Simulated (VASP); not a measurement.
# CrAuS2 (R-3m) in VASP: further runs, part 2 of 2

VASP 6.6.1. The steps go on from the part before.

## 3. Single point, PBEsol+U, collinear spin, ferromagnetic start

Input file INCAR:

```
SYSTEM = CrAuS2
PREC = Accurate ; ENCUT = 600
EDIFF = 1E-6 ; ISMEAR = 0
SIGMA = 0.05 ; LREAL = .FALSE.
LASPH = .TRUE. ; NELM = 200
ALGO = Normal ; ISIF = 2
LWAVE = .FALSE. ; LCHARG = .FALSE.
ISPIN = 2 ; MAGMOM = -0.05 2.48 -0.1 -0.1
LORBIT = 11 ; NUPDOWN = 2.25
LMAXMIX = 4 ; LDAU = .TRUE.
LDAUTYPE = 1 ; LDAUL = -1 2 -1
LDAUU = 0 2 0 ; LDAUJ = 0 0.9 0
LDAUPRINT = 1 ; GGA = PS
NBANDS = 34 ; GGA_COMPAT = .FALSE.
```

Input file KPOINTS:

```
Automatic mesh
0
G
  6 6 6
  0 0 0
```

Input file POSCAR:

```
CrAuS2
1.0
    1.7706211400      1.0222685900      7.1080342100
   -1.7706211400      1.0222685900      7.1080342100
    0.0000000000     -2.0445371800      7.1080342100
Au Cr S
1 1 2
Direct
    0.0000000000      0.0000000000      0.0000000000
    0.5000000000      0.5000000000      0.5000000000
    0.8923184600      0.8923184600      0.8923184600
    0.1076815400      0.1076815400      0.1076815400
```

Potentials or basis: VASP PAW PBE potentials, release 64 (Au_sv_GW, Cr_sv, S).

Launch:

```bash
cat potpaw_PBE.64/Au_sv_GW/POTCAR potpaw_PBE.64/Cr_sv/POTCAR potpaw_PBE.64/S/POTCAR > POTCAR
mpirun -np 1 vasp_std > vasp.out
```

OUTCAR:

```text
SYSTEM = CrAuS2
   PREC = Accurate
   ENCUT = 600
   EDIFF = 1E-6
   ISMEAR = 0
   LREAL = .FALSE.
   LASPH = .TRUE.
   NELM = 200
   ISIF = 2
   ISPIN = 2
   LORBIT = 11
   NUPDOWN = 2.25
   GGA = PS

 ion  position               nearest neighbor table
   1  0.000  0.000  0.000-   3 2.30   4 2.30
   2  0.500  0.500  0.500-   4 2.40   3 2.40   4 2.40   4 2.40   3 2.40   3 2.40
   3  0.892  0.892  0.892-   1 2.30   2 2.40   2 2.40   2 2.40
   4  0.108  0.108  0.108-   1 2.30   2 2.40   2 2.40   2 2.40

  LATTYP: Found a trigonal (rhomboedric) cell.
 ALAT       =     7.3962343542
 COS(alpha) =     0.8853801179

  Lattice vectors:

 A1 = (   1.7706211400,   1.0222685900,   7.1080342100)
 A2 = (  -1.7706211400,   1.0222685900,   7.1080342100)
 A3 = (   0.0000000000,  -2.0445371800,   7.1080342100)

Analysis of symmetry for initial positions (statically):
=====================================================================
 Subroutine PRICEL returns:
 Original cell was already a primitive cell.

 Routine SETGRP: Setting up the symmetry group for a
 trigonal (rhombohedral) supercell.

 Subroutine GETGRP returns: Found 12 space group operations
 (whereof 12 operations were pure point group operations)
 out of a pool of 12 trial point group operations.

The static configuration has the point symmetry D_3d.

Analysis of symmetry for dynamics (positions and initial velocities):
=====================================================================
 Subroutine PRICEL returns:
 Original cell was already a primitive cell.

 Routine SETGRP: Setting up the symmetry group for a
 trigonal (rhombohedral) supercell.

 Subroutine GETGRP returns: Found 12 space group operations
 (whereof 12 operations were pure point group operations)
 out of a pool of 12 trial point group operations.

The dynamic configuration has the point symmetry D_3d.

Analysis of structural, dynamic, and magnetic symmetry:
=====================================================================
 Subroutine PRICEL returns:
 Original cell was already a primitive cell.

 Routine SETGRP: Setting up the symmetry group for a
 trigonal (rhombohedral) supercell.

 Subroutine GETGRP returns: Found 12 space group operations
 (whereof 12 operations were pure point group operations)
 out of a pool of 12 trial point group operations.

The overall configuration has the point symmetry D_3d.

 Subroutine INISYM returns: Found 12 space group operations
 (whereof 12 operations are pure point group operations),
 and found     1 'primitive' translations

----------------------------------------------------------------------------------------

[... 131 lines left out ...]
 spin polarized calculation
 Gauss-broadening in eV      SIGMA  =   0.05
  energy-cutoff  :      600.00
  volume of cell :       77.20
 maximum number of plane-waves:      2594
   NGX = 29   NGY = 29   NGZ = 29

atom =   2  type =  2  l = 2

 onsite density matrix

spin component  1

  0.6306  0.0000 -0.0000  0.2104  0.0000
  0.0000  0.4296 -0.0000 -0.0000  0.2104
 -0.0000 -0.0000  0.7844 -0.0000 -0.0000
  0.2104 -0.0000 -0.0000  0.4296 -0.0000
  0.0000  0.2104 -0.0000 -0.0000  0.6306

spin component  2

  0.1111  0.0000  0.0000 -0.0552  0.0000
  0.0000  0.1768  0.0000  0.0000 -0.0552
  0.0000  0.0000  0.1045 -0.0000 -0.0000
 -0.0552  0.0000 -0.0000  0.1768  0.0000
  0.0000 -0.0552 -0.0000  0.0000  0.1111

 occupancies and eigenvectors

  o =  0.0797  v =  0.0000  0.0000  0.0000  0.0000  0.0000  0.0000  0.4942  0.0000  0.0000  0.8693      0.0000  0.0000  0.0000  0.0000  0.0000  0.0000  0.0000  0.0000  0.0000  0.0000
  o =  0.0797  v =  0.0000  0.0000  0.0000  0.0000  0.0000 -0.8693  0.0000  0.0000 -0.4942  0.0000      0.0000  0.0000  0.0000  0.0000  0.0000  0.0000  0.0000  0.0000  0.0000  0.0000
  o =  0.1045  v =  0.0000  0.0000  0.0000  0.0000  0.0000  0.0000  0.0000 -1.0000 -0.0000  0.0000      0.0000  0.0000  0.0000  0.0000  0.0000  0.0000  0.0000  0.0000  0.0000  0.0000
  o =  0.2082  v =  0.0000  0.0000  0.0000  0.0000  0.0000  0.0000  0.8693  0.0000  0.0000 -0.4942      0.0000  0.0000  0.0000  0.0000  0.0000  0.0000  0.0000  0.0000  0.0000  0.0000
  o =  0.2082  v =  0.0000  0.0000  0.0000  0.0000  0.0000 -0.4942  0.0000 -0.0000  0.8693 -0.0000      0.0000  0.0000  0.0000  0.0000  0.0000  0.0000  0.0000  0.0000  0.0000  0.0000
  o =  0.2969  v =  0.0000  0.8459 -0.0000  0.0000 -0.5334  0.0000  0.0000  0.0000  0.0000  0.0000      0.0000  0.0000  0.0000  0.0000  0.0000  0.0000  0.0000  0.0000  0.0000  0.0000
  o =  0.2969  v = -0.5334  0.0000 -0.0000  0.8459  0.0000  0.0000  0.0000  0.0000  0.0000  0.0000      0.0000  0.0000  0.0000  0.0000  0.0000  0.0000  0.0000  0.0000  0.0000  0.0000
  o =  0.7633  v =  0.0000  0.5334  0.0000  0.0000  0.8459  0.0000  0.0000  0.0000  0.0000  0.0000      0.0000  0.0000  0.0000  0.0000  0.0000  0.0000  0.0000  0.0000  0.0000  0.0000
  o =  0.7633  v = -0.8459  0.0000  0.0000 -0.5334 -0.0000  0.0000  0.0000  0.0000  0.0000  0.0000      0.0000  0.0000  0.0000  0.0000  0.0000  0.0000  0.0000  0.0000  0.0000  0.0000
  o =  0.7844  v =  0.0000  0.0000 -1.0000 -0.0000  0.0000  0.0000  0.0000  0.0000  0.0000  0.0000      0.0000  0.0000  0.0000  0.0000  0.0000  0.0000  0.0000  0.0000  0.0000  0.0000

 number of electron      44.9999996 magnetization       2.2499964

 Free energy of the ion-electron system (eV)
  ---------------------------------------------------
  ext. energy  EPLUGINS =         0.00000000
  ---------------------------------------------------
  free energy    TOTEN  =       -23.25693837 eV

  energy without entropy =      -23.25427352  energy(sigma->0) =      -23.25560594

 E-fermi :   6.8711     XC(G=0): -10.7551

 val. band max:        6.8029555750   @ k =  -0.1667   0.1667   0.0000
 cond. band min:       5.1812747761   @ k =   0.3333   0.3333   0.1667
 fundamental gap:     -1.6216807989
 Fermi energy:         5.1679156611

 spin component 1

 k-point     1 :       0.0000    0.0000    0.0000
  band No.  band energies     occupation
      1     -99.2631      1.00000
      2     -66.7171      1.00000
      3     -50.8846      1.00000
      4     -50.3569      1.00000
      5     -50.3569      1.00000
      6     -38.1942      1.00000
[... 1769 lines left out ...]
     33      15.7680      0.00000
     34      16.6535      0.00000

 [... further k-points ...]

------------------------ aborting loop because EDIFF is reached ----------------------------------------

  FORCE on cell =-STRESS in cart. coord.  units (eV):
  Direction    XX          YY          ZZ          XY          YZ          ZX
  --------------------------------------------------------------------------------------
  -------------------------------------------------------------------------------------
  Total       -3.5514645     -3.5514645     -1.3629750      0.0000000      0.0000000      0.0000000
  in kB      -73.7100392    -73.7100390    -28.2883125      0.0000000      0.0000000      0.0000000
  external PRESSURE =     -58.5694636 kB  Pullay stress =       0.0000000 kB

 VOLUME and BASIS-vectors are now :
 -----------------------------------------------------------------------------
  energy-cutoff  :      600.00
  volume of cell :       77.20
      direct lattice vectors                 reciprocal lattice vectors
     1.770621140  1.022268590  7.108034210     0.282386779  0.163036083  0.046895291
    -1.770621140  1.022268590  7.108034210    -0.282386779  0.163036083  0.046895291
     0.000000000 -2.044537180  7.108034210     0.000000000 -0.326072166  0.046895291

 POSITION                                       TOTAL-FORCE (eV/Angst)
 -----------------------------------------------------------------------------------
      0.00000      0.00000      0.00000        -0.000000     -0.000000     -0.000000
      0.00000      0.00000     10.66205         0.000000     -0.000000     -0.000000
      0.00000      0.00000     19.02789        -0.000000     -0.000000     -0.150873
      0.00000      0.00000      2.29621        -0.000000      0.000000      0.150873
 -----------------------------------------------------------------------------------
    total drift:                               -0.000000      0.000000      0.000000

  FREE ENERGIE OF THE ION-ELECTRON SYSTEM (eV)
  ---------------------------------------------------
  free  energy   TOTEN  =       -23.2569383684 eV

  energy  without entropy=      -23.2542735176  energy(sigma->0) =      -23.25560594

 total charge

# of ion       s       p       d       f       tot
--------------------------------------------------
    1        2.375   6.269   8.423   0.014  17.080
    2        2.125   5.989   3.560   0.000  11.674
    3        1.317   2.362   0.000   0.000   3.679
    4        1.317   2.362   0.000   0.000   3.679
--------------------------------------------------
tot          7.134  16.982  11.983   0.014  36.112

 magnetization (x)

# of ion       s       p       d       f       tot
--------------------------------------------------
    1        0.001   0.002  -0.043   0.000  -0.040
    2        0.016   0.009   2.214   0.000   2.239
    3       -0.006  -0.092   0.000   0.000  -0.098
    4       -0.006  -0.092   0.000   0.000  -0.098
--------------------------------------------------
tot          0.004  -0.172   2.171   0.000   2.003
```

It took 15 min on 1 thread of Intel Xeon Platinum 8259CL at 2.50GHz (Skylake/Cascade Lake), shared host; peak memory 0.73 GiB.

What came out:

* Free energy: -23.2569 eV
* Pressure: -5.9 GPa
* Largest force: 0.151 eV/Å
* Net moment: 2.25 μB per cell
* Site moments: Au -0.04; Cr +2.24; S -0.10 μB
* Valence electrons inside the program's atomic spheres: Au 17.08; Cr 11.67; S 3.68

Forces in eV/Å, atoms in the order of the input:
```
Au   0.000  0.000  0.000
Cr   0.000  0.000  0.000
S    0.000  0.000 -0.151
S    0.000  0.000  0.151
```

Eigenvalues of the final occupation matrices:
```
    site  spin  trace               eigenvalues
site 2 d     1   2.90  0.30 0.30 0.76 0.76 0.78
site 2 d     2   0.68  0.08 0.08 0.10 0.21 0.21
```

Caveat: the cell stands under tension; the PAW data sets were made with another functional, which shifts forces and pressure a little; spin-orbit coupling is left out, which moves the levels of the heavy elements; the total moment is fixed, so each spin has its own Fermi level; a cell with one magnetic atom can't hold antiferromagnetic order, which such compounds often take. The state reached can hang on the start; a lower one may exist.
